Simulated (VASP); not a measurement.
# LuInCo4 (F-43m) in VASP: single point with PBEsol

Aim: the single point of LuInCo4 with PBEsol.

All numbers are computed with VASP 6.6.1; they aren't measurements. Logs are shortened: lines on timing, memory, paths and dates and some standing lists are left out, and cuts for length are marked.

## Step 1: The cell of the first run

It takes space group F-43m (No. 216, cubic). Conventional cell: a = 7.106 Å, b = 7.106 Å, c = 7.106 Å, α = 90.00°, β = 90.00°, γ = 90.00°. Within 3.9 Å of Lu (site symmetry -43m) lie 12 Co at 2.95 Å and 4 In at 3.08 Å. Within 3.9 Å of In (site symmetry -43m) lie 12 Co at 2.95 Å and 4 Lu at 3.08 Å. Co (site symmetry 3m) has 6 Co at 2.51 to 2.52 Å and 3 In at 2.95 Å and 3 Lu at 2.95 Å within 3.3 Å.

## Step 2: Single point, PBEsol, collinear spin, ferromagnetic start

INCAR

```
SYSTEM = LuInCo4
PREC = Accurate
ENCUT = 540
EDIFF = 1E-6
ISMEAR = -1
SIGMA = 0.05
LREAL = .FALSE.
LASPH = .TRUE.
NELM = 300
ALGO = All
ISIF = 2
LWAVE = .FALSE.
LCHARG = .FALSE.
ISPIN = 2
MAGMOM = 0 0 2 2 2 2
LORBIT = 11
LMAXMIX = 4
GGA = PS
NBANDS = 50
GGA_COMPAT = .FALSE.
ISEARCH = 1
KPAR = 4
```

KPOINTS

```
regular mesh
0
G
  7 7 7
  0 0 0
```

POSCAR

```
LuInCo4
1.0
    0.0000000000      3.5529940026      3.5529940026
    3.5529940026      0.0000000000      3.5529940026
    3.5529940026      3.5529940026      0.0000000000
Lu In Co
1 1 4
Direct
    0.2500000000      0.2500000000      0.2500000000
    0.0000000000      0.0000000000      0.0000000000
    0.6252380000      0.6252380000      0.6252380000
    0.6252380000      0.6252380000      0.1242860000
    0.6252380000      0.1242860000      0.6252380000
    0.1242860000      0.6252380000      0.6252380000
```

Potentials or basis: VASP PAW PBE potentials, release 64 (Lu, In_d, Co).

Started as:

```bash
> cat potpaw_PBE.64/Lu/POTCAR potpaw_PBE.64/In_d/POTCAR potpaw_PBE.64/Co/POTCAR > POTCAR
> mpirun -np 4 vasp_std > vasp.out
```

OUTCAR:

```text
SYSTEM = LuInCo4
   PREC = Accurate
   ENCUT = 540
   EDIFF = 1E-6
   ISMEAR = -1
   LREAL = .FALSE.
   LASPH = .TRUE.
   NELM = 300
   ISIF = 2
   ISPIN = 2
   LORBIT = 11
   GGA = PS

 ion  position               nearest neighbor table
   1  0.250  0.250  0.250-   4 2.95   4 2.95   5 2.95   6 2.95   6 2.95   5 2.95   3 2.95   3 2.95
                             3 2.95   4 2.95   5 2.95   6 2.95   2 3.08   2 3.08   2 3.08   2 3.08
   2  0.000  0.000  0.000-   4 2.95   5 2.95   6 2.95   3 2.95   3 2.95   3 2.95   5 2.95   4 2.95
                             4 2.95   6 2.95   6 2.95   5 2.95   1 3.08   1 3.08   1 3.08   1 3.08
   3  0.625  0.625  0.625-   4 2.51   5 2.51   6 2.51   4 2.52   5 2.52   6 2.52   2 2.95   2 2.95
                             2 2.95   1 2.95   1 2.95   1 2.95
   4  0.625  0.625  0.124-   3 2.51   5 2.51   6 2.51   3 2.52   5 2.52   6 2.52   2 2.95   2 2.95
                             2 2.95   1 2.95   1 2.95   1 2.95
   5  0.625  0.124  0.625-   3 2.51   4 2.51   6 2.51   4 2.52   3 2.52   6 2.52   2 2.95   2 2.95
                             2 2.95   1 2.95   1 2.95   1 2.95
   6  0.124  0.625  0.625-   3 2.51   4 2.51   5 2.51   3 2.52   4 2.52   5 2.52   2 2.95   2 2.95
                             2 2.95   1 2.95   1 2.95   1 2.95

  LATTYP: Found a face centered cubic cell.
 ALAT       =     7.1059880052

  Lattice vectors:

 A1 = (   0.0000000000,   3.5529940026,   3.5529940026)
 A2 = (   3.5529940026,   0.0000000000,   3.5529940026)
 A3 = (   3.5529940026,   3.5529940026,   0.0000000000)

Analysis of symmetry for initial positions (statically):
=====================================================================
 Subroutine PRICEL returns:
 Original cell was already a primitive cell.

 Routine SETGRP: Setting up the symmetry group for a
 face centered cubic supercell.

 Subroutine GETGRP returns: Found 24 space group operations
 (whereof 24 operations were pure point group operations)
 out of a pool of 48 trial point group operations.

The static configuration has the point symmetry T_d .

Analysis of symmetry for dynamics (positions and initial velocities):
=====================================================================
 Subroutine PRICEL returns:
 Original cell was already a primitive cell.

 Routine SETGRP: Setting up the symmetry group for a
 face centered cubic supercell.

 Subroutine GETGRP returns: Found 24 space group operations
 (whereof 24 operations were pure point group operations)
 out of a pool of 48 trial point group operations.

The dynamic configuration has the point symmetry T_d .

Analysis of structural, dynamic, and magnetic symmetry:
=====================================================================
 Subroutine PRICEL returns:
 Original cell was already a primitive cell.

 Routine SETGRP: Setting up the symmetry group for a
 face centered cubic supercell.

 Subroutine GETGRP returns: Found 24 space group operations
 (whereof 24 operations were pure point group operations)
 out of a pool of 48 trial point group operations.

The overall configuration has the point symmetry T_d .

 Subroutine INISYM returns: Found 24 space group operations
 (whereof 24 operations are pure point group operations),
 and found     1 'primitive' translations

----------------------------------------------------------------------------------------

                                     Primitive cell

  volume of cell :      89.7043

  direct lattice vectors                    reciprocal lattice vectors
     0.000000000  3.552994003  3.552994003    -0.140726384  0.140726384  0.140726384
     3.552994003  0.000000000  3.552994003     0.140726384 -0.140726384  0.140726384
     3.552994003  3.552994003  0.000000000     0.140726384  0.140726384 -0.140726384

  length of vectors
     5.024692306  5.024692306  5.024692306     0.243745248  0.243745248  0.243745248

  position of ions in fractional coordinates (direct lattice)
     0.250000000  0.250000000  0.250000000
     0.000000000  0.000000000  0.000000000
[... 47 lines left out ...]
  0.285714  0.142857  0.000000     24.000000
[... 12 lines left out ...]
 -0.428571  0.428571  0.142857     24.000000
 -0.285714  0.428571  0.142857     24.000000
   k-points           NKPTS =     20   k-points in BZ     NKDIM =     20   number of bands    NBANDS=     50
   number of dos      NEDOS =    301   number of ions     NIONS =      6
   total plane-waves  NPLWV =  64000
   dimension x,y,z NGX =    40 NGY =   40 NGZ =   40
   dimension x,y,z NGXF=    80 NGYF=   80 NGZF=   80
   ions per type =               1   1   4
   NGX,Y,Z   is equivalent  to a cutoff of  13.23, 13.23, 13.23 a.u.
   NGXF,Y,Z  is equivalent  to a cutoff of  26.47, 26.47, 26.47 a.u.
 SYSTEM =  LuInCo4
   PREC   = accura    normal or accurate (medium, high low for compatibility)
   ISTART =      0    job   : 0-new  1-cont  2-samecut
   ICHARG =      2    charge: 1-file 2-atom 10-const
   ISPIN  =      2    spin polarized calculation?
   LNONCOLLINEAR =      F non collinear calculations
   LSORBIT =      F    spin-orbit coupling
   LASPH  =      T    aspherical Exc in radial PAW
   ENCUT  =  540.0 eV  39.69 Ry    6.30 a.u.   9.52  9.52  9.52*2*pi/ulx,y,z
   NELM   =    300;   NELMIN=  2; NELMDL= -5     # of ELM steps
   EDIFF  = 0.1E-05   stopping-criterion for ELM
   LREAL  =      F    real-space projection
   EDIFFG = 0.1E-04   stopping-criterion for IOM
   NSW    =      0    number of steps for IOM
   IBRION =     -1    ionic relax: 0-MD 1-quasi-New 2-CG
   NFREE  =      0    steps in history (QN), initial steepest desc. (CG)
   ISIF   =      2    stress and relaxation
   ISYM   =      2    0-nonsym 1-usesym 2-fastsym
   POTIM  = 0.5000    time-step for ionic-motion
   TEBEG  =    0.0;   TEEND  =   0.0 temperature during run
   PSTRESS=    0.0 pullay stress
   NELECT =      74.0000    total number of electrons
   NUPDOWN=      -1.0000    fix difference up-down
   EMIN   =  10.00;   EMAX   =-10.00  energy-range for DOS
   EFERMI =   0.00;   METHOD = LEGACY
   ISMEAR =    -1;   SIGMA  =   0.05  broadening in eV -4-tet -1-fermi 0-gaus
   EFERMI_NEDOS =   21; number of points for ismear=-14 and -15
   IALGO  =     58    algorithm
   IMIX   =      4    mixing-type and parameters
     AMIX     =   0.40;   BMIX     =  1.00
     AMIX_MAG =   1.60;   BMIX_MAG =  1.00
  volume/ion in A,a.u.               =      14.95       100.89
  Fermi-wavevector in a.u.,A,eV,Ry     =   1.535374  2.901437 32.074023  2.357374
  Thomas-Fermi vector in A             =   2.642172
   LORBIT       =     11    0 simple, 1 ext, 2 COOP (PROOUT), +10 PAW based schemes
   GGA     = PS    functional components
   LHFCALC =     F    Hartree Fock is set to
   AEXX    =    0.0000 exact exchange contribution
   IVDW    =     0    specifies the selected vdW correction
   LEPSILON=     F    determine dielectric tensor
   LRPA    =     F    only Hartree local field effects (RPA)
 spin polarized calculation
  energy-cutoff  :      540.00
  volume of cell :       89.70
 maximum number of plane-waves:      2637
 NGX is ok and might be reduce to    40
   NGX = 19   NGY = 19   NGZ = 19

 number of electron      74.0000016 magnetization       4.9376141

 Free energy of the ion-electron system (eV)
  ---------------------------------------------------
  ext. energy  EPLUGINS =         0.00000000
  ---------------------------------------------------
  free energy    TOTEN  =       -39.70822089 eV

  energy without entropy =      -39.63326670  energy(sigma->0) =      -39.67074379

 E-fermi :   7.7919     XC(G=0): -12.5574

 val. band max:        7.7852189369   @ k =  -0.4286   0.2857   0.0000
 cond. band min:       7.7920219008   @ k =   0.1429   0.1429   0.0000
 fundamental gap:      0.0068029639
 Fermi energy:         7.7918636455

 spin component 1

 k-point     1 :       0.0000    0.0000    0.0000
  band No.  band energies     occupation
      1     -47.7074      1.00000
      2     -18.4200      1.00000
      3     -18.4200      1.00000
      4     -18.4200      1.00000
      5      -6.4877      1.00000
      6      -6.4877      1.00000
[... 1029 lines left out ...]
     48      14.5451      0.00000
     49      15.3207      0.00000
 Fermi energy:         7.7918636455

 spin component 2

 k-point     1 :       0.0000    0.0000    0.0000
  band No.  band energies     occupation
      1     -47.7654      1.00000
      2     -18.5115      1.00000
      3     -18.5115      1.00000
      4     -18.5115      1.00000
      5      -6.4984      1.00000
      6      -6.4984      1.00000
[... 1029 lines left out ...]
     48      14.6581      0.00000
     49      15.3846      0.00000
 [bands above 49 left out]

------------------------ aborting loop because EDIFF is reached ----------------------------------------

  FORCE on cell =-STRESS in cart. coord.  units (eV):
  Direction    XX          YY          ZZ          XY          YZ          ZX
  --------------------------------------------------------------------------------------
  -------------------------------------------------------------------------------------
  Total       -6.6503215     -6.6503215     -6.6503215     -0.0000000      0.0000000      0.0000000
  in kB     -118.7790379   -118.7790379   -118.7790379     -0.0000000      0.0000000      0.0000000
  external PRESSURE =    -118.7790379 kB  Pullay stress =       0.0000000 kB

 VOLUME and BASIS-vectors are now :
 -----------------------------------------------------------------------------
  energy-cutoff  :      540.00
  volume of cell :       89.70
      direct lattice vectors                 reciprocal lattice vectors
     0.000000000  3.552994003  3.552994003    -0.140726384  0.140726384  0.140726384
     3.552994003  0.000000000  3.552994003     0.140726384 -0.140726384  0.140726384
     3.552994003  3.552994003  0.000000000     0.140726384  0.140726384 -0.140726384

 POSITION                                       TOTAL-FORCE (eV/Angst)
 -----------------------------------------------------------------------------------
      1.77650      1.77650      1.77650        -0.000000      0.000000     -0.000000
      0.00000      0.00000      0.00000        -0.000000      0.000000     -0.000000
      4.44293      4.44293      4.44293        -0.007263     -0.007263     -0.007263
      2.66305      2.66305      4.44293         0.007263      0.007263     -0.007263
      2.66305      4.44293      2.66305         0.007263     -0.007263      0.007263
      4.44293      2.66305      2.66305        -0.007263      0.007263      0.007263
 -----------------------------------------------------------------------------------
    total drift:                               -0.000000     -0.000000     -0.000000

  FREE ENERGIE OF THE ION-ELECTRON SYSTEM (eV)
  ---------------------------------------------------
  free  energy   TOTEN  =       -39.7082208869 eV

  energy  without entropy=      -39.6332657453  energy(sigma->0) =      -39.67074332

 total charge

# of ion       s       p       d       f       tot
--------------------------------------------------
    1        2.286   6.098   0.946  13.990  23.320
    2        0.835   0.767   9.882   0.000  11.484
    3        0.464   0.422   7.258   0.000   8.143
    4        0.464   0.422   7.258   0.000   8.143
    5        0.464   0.422   7.258   0.000   8.143
    6        0.464   0.422   7.258   0.000   8.143
--------------------------------------------------
tot          4.978   8.551  39.859  13.990  67.377

 magnetization (x)

# of ion       s       p       d       f       tot
--------------------------------------------------
    1       -0.013  -0.022  -0.151   0.001  -0.185
    2        0.019  -0.051  -0.010   0.000  -0.042
    3       -0.003  -0.020   1.368   0.000   1.345
    4       -0.003  -0.020   1.368   0.000   1.345
    5       -0.003  -0.020   1.368   0.000   1.345
    6       -0.003  -0.020   1.368   0.000   1.345
--------------------------------------------------
tot         -0.005  -0.154   5.311   0.001   5.153
```

Run time: 75 s. Hardware: 4 MPI ranks of Intel Xeon 6975P-C (Granite Rapids), shared host; peak memory 0.54 GiB.

Results:

```
Free energy                                           : -39.7082 eV
Pressure                                              : -11.9 GPa
Largest force                                         : 0.013 eV/Å
Net moment                                            : 4.94 μB per cell
Site moments                                          : Lu -0.18; In -0.04; Co +1.34 μB
Valence electrons inside the program's atomic spheres : Lu 23.32; In 11.48; Co 8.14
```

Forces on the atoms (eV/Å):
```
Lu   0.000  0.000  0.000
In   0.000  0.000  0.000
Co  -0.007 -0.007 -0.007
Co   0.007  0.007 -0.007
Co   0.007 -0.007  0.007
Co  -0.007  0.007  0.007
```

Caveat: the cell stands under tension; the PAW data sets were made with another functional, which shifts forces and pressure a little; spin-orbit coupling is left out, which moves the levels of the heavy elements.
